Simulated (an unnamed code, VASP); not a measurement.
**Cross-check of Ca35F72 between VASP and the unnamed code**

One calculation is typed for both programs; each brings its own data sets. How far apart do they land? The cell is taken from a series of runs on this material, whose earlier steps may have relaxed, scaled, displaced or heated it; both programs get it as it stands.

Main program and level: unnamed code; plane waves, with VASP 6.6.1 beside it; PBE0 form with 43.7 % exact exchange.

### Step 1. Set-up

The cell holds 107 atoms: 35 Ca and 72 F. Its edges and angles: a = 11.692 Å, b = 11.692 Å, c = 15.590 Å, α = 60.0°, β = 60.0°, γ = 60.0°. It derives from CaF2 (CaF2 (Fm-3m)). Nearest the centre at fractional (0.583, 0.250, 0.438): F62 at 0.18 Å, Ca30 at 2.39 Å, Ca27 at 2.39 Å, Ca19 at 2.40 Å, F87 at 2.78 Å, F71 at 2.78 Å, F65 at 2.78 Å, F95 at 2.86 Å.

### Step 2. The unnamed code: single point, PBE0 form with 43.7 % exact exchange

The unnamed code runs on its PAW soft_1 files.

A single point takes one fixed geometry, so differences don't come from the geometry; what else differs is listed under the comparison.

Contents of input.yaml:

```yaml
crystal:
  checkpoint: "../q0.hrelax.run"
  host: checkpoint
basis:
  ecutwfc: 420
  xc_grid: 2
hamiltonian:
  xc: { preset: pbe0, exx: 0.437 }
  pseudopotentials: { kind: paw, paw: { folder: soft_1 } }
kpoints:
  mp_grid: { grid: [1, 1, 1] }
scf:
  occupations: { method: fixed }
  max_iter: 60
output:
  forces: true
  charged_corrections:
    epsilon: 2.29
    static_epsilon: 9.61
    defect_position: [0.583333, 0.25, 0.4375]
  eigenvalues: true
  eigenstates: { localisation: true }
checkpoint:
  read: "../q0.hrelax.run"
  write: "../q0.hyb.run"
  compress: false
  write_wavefunctions: true
  write_every: 100000
```

Run with:

```console
$ dft run input.yaml --threads 32 --pin off --max-ram 84787MiB --backend cuda --events-out ev --progress --plain --runs-dir out --max-vram 78GiB
```

Numbers of over 12 decimals in the logs are rounded to 6 here.

The program printed:

```text
crystal.checkpoint: the structure is that of <dir>, a `relax` run, at its step 5: its result, under {"exchange":"pbe","correlation":"pbe","exx":{"coeff":0.437,"omega":null}} at a charge of 0 e; 107 atoms read, 0 with a starting moment; crystal.structure_sha256 for this input is
Engine: dft, aarch64-unknown-linux-gnu
Pseudopotentials: kind: paw
Pseudopotential: Ca, paw, valence charge 10, recommended cutoff 420 eV (normal), soft_1/Ca.paw
Pseudopotential: F, paw, valence charge 7, recommended cutoff 420 eV (normal), soft_1/F.paw
Functional definition: unnamed
  parameter a_1 = 0.437
  exchange = (1 - a_1)*pbe_x + a_1*exact_x
  correlation = pbe_c
davidson cushion auto → on  (no smearing: the cushion is to keep the highest requested band from converging to the state above it; pin scf.eigensolver.cushion to override)
device memory: the entry about to start is reckoned to put 6.0 GiB on a device that reports 169.5 GiB free (of which the cap on the GPU budget leaves the run 78.0 GiB)
GPU FFT provider: cuFFT
GPU libraries: cuBLAS 13.8.1, cuFFT 12.4.0, cuSOLVER 12.3.2
GPU matrix products: emulated (plane waves: as basis.precision tells), large ones in fixed point in workspaces of 1.00 GiB
Crystal: 107 atoms, lattice volume = 1507.054 Å³
Basis set: ecut = 420 eV, 29567 PW (Γ), exchange–correlation on 160×160×216 points (8 copies of the dense FFT grid, shifted against one another)
Bands: 534, of which v1, the nominal top of the filled ones, is band 427 counted from 1 (426 counted from 0)
Symmetry: 1 space group operations
Space group: P1 (ITA 1), of the structure as read, at distance tolerance 1.1e-4 Å
k-points: 1
Non-local potential: Ca, projectors of the file, l = 0: 3, l = 1: 2, l = 2: 2
Non-local potential: F, projectors of the file, l = 0: 2, l = 1: 2, l = 2: 1
PAW form: soft (Blöchl's): semilocal exchange-correlation on the pseudo side does not see the compensation charge
PAW frozen core: Ca, regenerated for the run's functional, and the local potential with it (the file was generated under x = pbe(κ = 0.804, μ = 0.219515), c = pbe(β = 0.066725))
PAW frozen core: F, regenerated for the run's functional, and the local potential with it (the file was generated under x = pbe(κ = 0.804, μ = 0.219515), c = pbe(β = 0.066725))
PAW one-centre angular grid: Ca, 110 points (default); XC on 64 Gauss nodes
PAW one-centre angular grid: F, 110 points (default); XC on 64 Gauss nodes
Initial density: read from a saved state, or passed on in memory by an earlier SCF of this step, an earlier step, the calling program or the single point that the run made first
Stability of the state it starts from, as read at its close in the unpolarized treatment: not read, because the functional holds exact exchange (a hybrid, or Hartree-Fock), whose exchange loop this test does not read (fock_operator)
Initial wavefunctions: those read from a saved state, or passed on in memory by an earlier step or the calling program
GPU buffer pool allocated for 691200 grid points (all kernels)
GPU transforms: local potential and band sums: pruned to the plane-wave sphere, on 80×80×108
Functional: x = 0.563 pbe(κ = 0.804, μ = 0.219515) + 0.437 exact, c = pbe(β = 0.066725)
Exchange kernel: α = 0.4370, full range, Wigner–Seitz truncation, v(0) = 4527.7151 eV·Å³, q-mesh 1×1×1, nearest image of the exchange supercell L = 11.69 Å, pair-density grid 48×48×64, without the augmentation charges, whose exchange is taken in its separable form (sized by the pseudopotential files, 64×64×90 at the most), smooth part of the exact exchange by density-matrix convolution of real orbitals (pair densitie
Frozen-core exchange: fock
iter 1 solved again at ethr=1.80e-12 eV; its pass at ethr=1.00e-1 eV (dr2=1.53e-8 eV) is discarded
SCF iter   1: F=—  HF=-122062.986585 eV  |Δ(HF+E_count)|=         —  Δρ=1.08e-6  dr2=2.07e-8 sched 1.80e-12)  Hψ=2924  reapply=1
preconditioner: auto → none  [insulator: Δε(μ)=1.540 eV  Ē_g=24.553 eV  n_scr=386 (ndim 8)  ℏωp=26.8 eV  f_vac=0.146]
SCF iter   2: F=-122062.986585 eV  HF=-122062.986585 eV  |Δ(HF+E_count)|=   6.82e-9  Δρ=2.06e-6  dr2=7.32e-8 sched 1.80e-12)  Hψ=1216
SCF 1 converged in 2 iterations: F = -122062.986585 eV  dr2 = 7.32e-8
  Residual-converged pass: ⟨swp⟩=2.0  Hψ=965  notcnv=0  max |occ|·‖R‖ = 4.0e-6 eV (tolerance 6.7e-6 eV)  dr2=7.40e-8  dr2_onsite=2.61e-9  max |Δocc| = 0.0e0
  greatest PAW one-centre occupation: 0.996 electrons in one spin orbital (limit 2), on the Ca atom at site 98 (counted from 0), in its partial waves of l = 0
hybrid outer 1: dexx = +1.801e-8 eV, tail = 2.14e-7 eV
GPU FFT provider: cuFFT
GPU libraries: cuBLAS 13.8.1, cuFFT 12.4.0, cuSOLVER 12.3.2
GPU matrix products: emulated (plane waves: as basis.precision tells), large ones in fixed point in workspaces of 1.00 GiB
Initial density: handed on by an earlier stage of this run
Initial wavefunctions: those handed on with the density
GPU buffer pool allocated for 691200 grid points (all kernels)
GPU transforms: local potential and band sums: pruned to the plane-wave sphere, on 80×80×108
Exchange kernel: α = 0.4370, full range, Wigner–Seitz truncation, v(0) = 4527.7151 eV·Å³, q-mesh 1×1×1, nearest image of the exchange supercell L = 11.69 Å, pair-density grid 48×48×64, without the augmentation charges, whose exchange is taken in its separable form (sized by the pseudopotential files, 64×64×90 at the most), smooth part of the exact exchange by density-matrix convolution of real orbitals (pair densitie
Frozen-core exchange: fock
SCF iter   1: F=—  HF=-122062.986585 eV  |Δ(HF+E_count)|=         —  Δρ=5.40e-6  dr2=5.87e-7  Hψ=1919  reapply=1
SCF iter   2: F=—  HF=-122062.986585 eV  |Δ(HF+E_count)|=   3.14e-7  Δρ=1.27e-5  dr2=2.76e-6  Hψ=1490  recentre
iter 3 solved again at ethr=1.00e-12 eV; its pass at ethr=5.62e-11 eV (dr2=1.42e-9 eV) is discarded
SCF iter   3: F=—  HF=-122062.986585 eV  |Δ(HF+E_count)|=   3.84e-7  Δρ=3.51e-7  dr2=9.04e-9 sched 1.00e-12)  Hψ=2564
SCF iter   4: F=—  HF=-122062.986585 eV  |Δ(HF+E_count)|=   1.26e-8  Δρ=1.61e-6  dr2=7.15e-8 sched 1.00e-12)  Hψ=2014  reapply=1
SCF iter   5: F=—  HF=-122062.986585 eV  |Δ(HF+E_count)|=   9.30e-9  Δρ=1.68e-6  dr2=6.67e-8 sched 1.00e-12)  Hψ=1309
SCF iter   6: F=—  HF=-122062.986585 eV  |Δ(HF+E_count)|=   3.05e-8  Δρ=1.57e-6  dr2=6.11e-8 sched 1.00e-12)  Hψ=1575
SCF iter   7: F=—  HF=-122062.986585 eV  |Δ(HF+E_count)|=   2.93e-8  Δρ=2.54e-7  dr2=4.19e-9 sched 1.00e-12)  Hψ=2021  reapply=1
SCF iter   8: F=—  HF=-122062.986585 eV  |Δ(HF+E_count)|=   2.42e-9  Δρ=1.63e-7  dr2=3.32e-9 sched 1.00e-12)  Hψ=1969  reapply=1
SCF iter   9: F=—  HF=-122062.986585 eV  |Δ(HF+E_count)|=  7.42e-10  Δρ=1.43e-7  dr2=2.68e-9 sched 1.00e-12)  Hψ=1268
SCF iter  10: F=—  HF=-122062.986585 eV  |Δ(HF+E_count)|=   2.07e-9  Δρ=1.32e-7  dr2=1.05e-9 sched 1.00e-12)  Hψ=1983  reapply=1
SCF iter  11: F=—  HF=-122062.986585 eV  |Δ(HF+E_count)|=  4.37e-11  Δρ=6.27e-8  dr2=7.10e-10 sched 1.00e-12)  Hψ=1244
SCF iter  12: F=-122062.986585 eV  HF=-122062.986585 eV  |Δ(HF+E_count)|=  8.88e-10  Δρ=8.08e-8  dr2=1.18e-10 sched 1.00e-12)  Hψ=1977  reapply=1
SCF 2 converged in 12 iterations: F = -122062.986585 eV  dr2 = 1.18e-10
  Residual-converged pass: ⟨swp⟩=3.0  Hψ=1093  notcnv=0  max |occ|·‖R‖ = 1.9e-7 eV (tolerance 2.7e-7 eV)  dr2=1.17e-10  dr2_onsite=4.34e-12  max |Δocc| = 0.0e0
hybrid outer 2: dexx = +1.505e-8 eV, tail = 2.52e-10 eV, Δε = 7.39e-5 eV (about 4.93e-6 eV left of the loop's levels), ΔF = 9.27e-5 eV/Å (tail 3.48e-5)
hybrid SCF converged: 2 outer / 14 inner (+0 warm-up), last move |dexx| = 1.51e-8 eV, tail = 2.52e-10 eV
Stability not checked: this state was not tested for a lower state beside it, because the functional holds exact exchange (a hybrid, or Hartree-Fock), whose exchange loop this test does not read (fock_operator; see scf.lower_state_search)
Free energy (F): -122062.986585 eV
Frozen-core exchange: fock
Harris-Foulkes:  -122062.986585 eV  (|F-HF|=0.00e0)
Internal energy: -122062.986585 eV  (E = F + TS)
E sigma→0 (E₀):  -122062.986585 eV
Fermi energy:    -0.653541 eV
--- Per-component energies (eV) ---
  E_band       = -10946.865237
  E_kinetic    = 23374.358001
  E_local      = -66681.981824  (includes V_loc(G=0)·N_el)
  E_nonlocal   = 9243.100594
  E_hartree    = 23894.120681
  E_xc         = -6035.039912
  E_vxc        = -7626.773043  (∫ρ·V_xc dr)
  E_exx        = -5759.300444  (= α·E_x^exact, valence–valence)
  E_paw        = -43446.517383  (= ΣΔE_a)
  E_vpaw       = -5525.259392  (= ΣTr[D̂ρ^β])
  E_aug_tail   = 0.049946  (compensation charges beyond the density's cutoff)
  E_ewald      = -56639.447198
  E_core_change = -12.329046  (= ΣΔE_core)
  E_smearing   = -0.000000  (= −TS)
  E_closure    = 0.000000  (closes the sum)
  Σ components = -122062.986585   (vs F -122062.986585, Δ=2.91e-11)
--- Forces (eV/Å), atoms counted from 1 ---
  atom   1  Ca     0.00182928    -0.00025553    -0.00144256
  atom   2  F      0.00127634     0.00101821    -0.00057710
  atom   3  F     -0.00073585     0.00044336     0.00013906
  atom   4  Ca    -0.00412287    -0.00105398     0.00273156
  atom   5  F      0.00124078     0.00011673    -0.00134578
  atom   6  F      0.00127999     0.00070101    -0.00292214
  [... 101 more lines of this table ...]
  max |Σ_I F_I| component: 2.48e-5 eV/Å
--- Band table (eV) ---
  k-point 0: bands = ["-40.3816", "-40.3699", "-40.3683", "-40.3628", "-40.3622", "-40.3611", "-40.3587", "-40.3586", "-40.3567", "-40.3556", "-40.3549", "-40.3543", "-40.3511", "-40.3495", "-40.3490"
```

Run time: 10 s. Hardware: 1 × NVIDIA GB200 (shared by up to 2 runs) with 32 threads of Arm Neoverse V2, shared host; peak memory 2.2 GiB.

### Step 3. VASP: single point, PBE0 form with 43.7 % exact exchange

The same cell, functional and mesh now go to VASP, with its own data sets.

Lines of VASP's logs that name or quote its potential files are left out.

The run reads the wave functions of an earlier VASP run, which isn't shown here.

Contents of INCAR:

```
SYSTEM = Ca35F72
PREC = Accurate
ENCUT = 520
EDIFF = 1E-06
NELM = 100
ISMEAR = 0
SIGMA = 0.01
LREAL = Auto
ALGO = Normal
LHFCALC = .TRUE.
AEXX = 0.437
GGA = PE
LASPH = .TRUE.
NBANDS = 501
PRECFOCK = Fast
LORBIT = 11
LWAVE = .FALSE.
LCHARG = .FALSE.
ISIF = 2
```

Contents of POSCAR:

```
Ca35F72
1.0
    0.0000000000      8.2677382777      8.2677382777
    8.2677382777      0.0000000000      8.2677382777
   11.0236510370     11.0236510370      0.0000000000
Ca F
35 72
Direct
    0.9994500000      0.0000000000      0.0001700000
    0.0002800000      0.9994000000      0.2494700000
    0.0001600000      0.9990300000      0.5003000000
[... 2 atom lines left out ...]
    0.0006000000      0.3331800000      0.2494500000
[... 8 atom lines left out ...]
    0.3329200000      0.9999500000      0.5001200000
    0.3321500000      0.9991000000      0.7508800000
[... 1 atom line left out ...]
    0.3331700000      0.3332900000      0.2498400000
    0.3320600000      0.3333000000      0.5001300000
    0.3320800000      0.3331800000      0.7509900000
[... 1 atom line left out ...]
    0.3324500000      0.6672900000      0.2493800000
    0.3315900000      0.6675700000      0.5003000000
[... 2 atom lines left out ...]
    0.6661900000      0.0002000000      0.2499300000
    0.6663300000      0.9991400000      0.5002100000
    0.6663100000      0.9990900000      0.7507700000
[... 1 atom line left out ...]
    0.6662200000      0.3332300000      0.2494300000
[... 2 atom lines left out ...]
    0.6663300000      0.6676300000      0.2491400000
[... 4 atom lines left out ...]
    0.2498400000      0.2498400000      0.4374500000
    0.0842400000      0.0821300000      0.3115600000
    0.2482700000      0.2488100000      0.6886300000
[... 3 atom lines left out ...]
    0.2498300000      0.5838600000      0.1867700000
[... 1 atom line left out ...]
    0.2482600000      0.5847800000      0.4365600000
[... 2 atom lines left out ...]
    0.0827700000      0.4167200000      0.5627300000
[... 10 atom lines left out ...]
    0.5829000000      0.2499400000      0.1875200000
[... 1 atom line left out ...]
    0.5765000000      0.2435700000      0.4329200000
    0.4163300000      0.0833100000      0.3125000000
    0.5766900000      0.2437800000      0.7018000000
    0.4147900000      0.0819100000      0.5638300000
[... 1 atom line left out ...]
    0.4149500000      0.0821400000      0.8136500000
    0.5820100000      0.5845000000      0.1865500000
[... 1 atom line left out ...]
    0.5768800000      0.6013300000      0.4332000000
    0.4149400000      0.4181400000      0.3115300000
[... 1 atom line left out ...]
    0.3972300000      0.4231200000      0.5673500000
[... 4 atom lines left out ...]
    0.5828200000      0.9167900000      0.4375600000
    0.4153200000      0.7510500000      0.3117900000
    0.5813300000      0.9151000000      0.6889200000
[... 3 atom lines left out ...]
    0.9173100000      0.2490500000      0.1866700000
[... 1 atom line left out ...]
    0.9353300000      0.2437400000      0.4328700000
    0.7510000000      0.0819900000      0.3115500000
[... 1 atom line left out ...]
    0.7560600000      0.0635900000      0.5675700000
[... 2 atom lines left out ...]
    0.9172800000      0.5844300000      0.1867500000
    0.7495800000      0.4166000000      0.0623900000
[... 1 atom line left out ...]
    0.7555900000      0.4228500000      0.2989500000
[... 1 atom line left out ...]
    0.7556200000      0.4228400000      0.5671900000
[... 2 atom lines left out ...]
    0.9167200000      0.9166600000      0.1869300000
[... 1 atom line left out ...]
    0.9178800000      0.9151800000      0.4363600000
[... 2 atom lines left out ...]
    0.7497100000      0.7497500000      0.5628300000
[... 1 atom line left out ...]
    0.7495700000      0.7496300000      0.8128800000
```

Contents of KPOINTS:

```
Automatic mesh
0
Gamma
1 1 1
0 0 0
```

PAW data sets: Ca_sv and F (PBE family, release 64).

Run with:

```console
$ export OMP_NUM_THREADS=4
$ mpirun -np 1 vasp_gam
```

The program printed:

```text
[banner, memory and clock lines left out]
running    1 mpi-ranks, on    1 nodes
[...]
Offloading initialized ...    1 GPUs detected
[...]
LDA part: xc-table for (Slater+PW92), standard interpolation
 found WAVECAR, reading the header
 POSCAR, INCAR and KPOINTS ok, starting setup
[...]
reading WAVECAR
 the WAVECAR file was read successfully
 initial charge from wavefunction
 entering main loop
       N       E                     dE             d eps       ncg     rms          rms(c)
DAV:   1    -0.857869881995E+03   -0.85787E+03   -0.58978E+01  1191   0.169E+01    0.456E+00
DAV:   2    -0.859297198504E+03   -0.14273E+01   -0.58883E+00  1244   0.429E+00    0.373E+00
DAV:   3    -0.858875212174E+03    0.42199E+00   -0.10257E+00  1164   0.221E+00    0.208E+00
DAV:   4    -0.858829858646E+03    0.45354E-01   -0.44913E-01  1268   0.122E+00    0.161E+00
[...]
DAV:  23    -0.858790007434E+03    0.10013E-05   -0.51574E-06   871   0.735E-03    0.681E-03
DAV:  24    -0.858790006398E+03    0.10355E-05   -0.74712E-06   951   0.803E-03    0.294E-03
DAV:  25    -0.858790006726E+03   -0.32785E-06   -0.37003E-06   759   0.424E-03
   1 F= -.85879001E+03 E0= -.85879001E+03  d E =-.278157E-26
```

OUTCAR, selected parts (step 3):

```text
  Total      -28.0644926    -28.0656737    -28.0942451     -0.3823888     -0.1863918     -0.1791524
  in kB      -29.8358823    -29.8371379    -29.8675126     -0.4065246     -0.1981565     -0.1904603
  external PRESSURE =     -29.8468443 kB  Pullay stress =       0.0000000 kB

 POSITION                                       TOTAL-FORCE (eV/Angst)
 -----------------------------------------------------------------------------------
      0.00187      8.26507      8.26319         0.005618     -0.003008      0.000136
     11.01285      2.75239      8.26509         0.003068     -0.005040      0.009842
     13.77485      5.51646      8.26104         0.008387     -0.009016      0.009188
     16.53887      8.27840      8.26063         0.005786     -0.004634     -0.003281
[...]
9.63941      4.12681      9.64448        -0.002530     -0.002878     -0.003133
      6.88992      1.37492      6.88843         0.000796     -0.002790      0.002492
     12.40238      6.88763      9.64299         0.004977     -0.004032     -0.001378
      9.63553      4.12301      6.89323         0.002351      0.000616      0.001407
     15.16560      9.65300      9.63109         0.001118      0.000344      0.007480
     12.40417      6.88835      6.88231         0.002739     -0.001808     -0.009545
     17.91602     12.40119      9.63663         0.000807     -0.002630     -0.002467
     15.16675      9.65391      6.88099        -0.003295     -0.002944      0.007579
      4.13359      6.88642      6.88570        -0.003244     -0.006659     -0.006925
[...]
-----------------------------------------------------------------------------------
    total drift:                                0.031756     -0.074127     -0.165008

  FREE ENERGIE OF THE ION-ELECTRON SYSTEM (eV)
  ---------------------------------------------------
  free  energy   TOTEN  =      -858.7900067263 eV

  energy  without entropy=     -858.7900067263  energy(sigma->0) =     -858.79000673

[... 3 further parts left out ...]
[key lines of the parts left out:]
E-fermi :  -4.6868
```

The run ends at a pressure of -2.98 GPa, with forces up to 0.029 eV/Å.

### Step 4. Comparison

Known differences besides the potentials themselves: exact exchange at q = 0 is treated differently, which shows on coarse meshes; VASP keeps PBE cores, the unnamed code makes them for the functional; fixed occupations in the unnamed code, narrow Gaussian smearing in VASP; the cutoff is 420 eV in the unnamed code and 520 eV in VASP (PREC = Accurate, projectors in real space); VASP takes a coarser grid for exact exchange (PRECFOCK = Fast). Total energies have different zeros and are not compared.

Both answers:

| quantity | unnamed code | VASP | difference |
| --- | --- | --- | --- |
| gap on the k mesh (eV) | 1.540 | 1.730 | -0.190 |

The largest component of a force difference here is 22 meV/Å. A gap on the mesh is an upper bound, since the band edges may lie between its points.

### Step 5. Outcome

```
difference in gap on the k mesh (single point, PBE0 form with 43.7 % exact exchange) : -0.19 eV
r.m.s. force difference (single point, PBE0 form with 43.7 % exact exchange)         : 6.4 meV/Å
```

The difference in gap on the k mesh is -0.19 eV (single point, PBE0 form with 43.7 % exact exchange), beyond the 0.08 eV picked in this series as the mark of a large difference. What causes the difference of the single point, PBE0 form with 43.7 % exact exchange pair stays open here. Such differences can come from data sets, numerical settings and the points named under the comparisons, not from the functional's error against experiment.

[Lines on the potential files, build, host, timing and source positions are cut from VASP's logs without a mark.]

[Logs are printed without paths, hosts, clocks, repeated set-up lines and the standing remarks that a program may print on its own settings, such as how far it seeks lower states.]

[Hosts, paths, dates, database ids (printed as entryN), source tags and the programs' standing remarks are cut or masked in the printed files.]

[VASP runs that did not converge can be left out without a line of their own.]
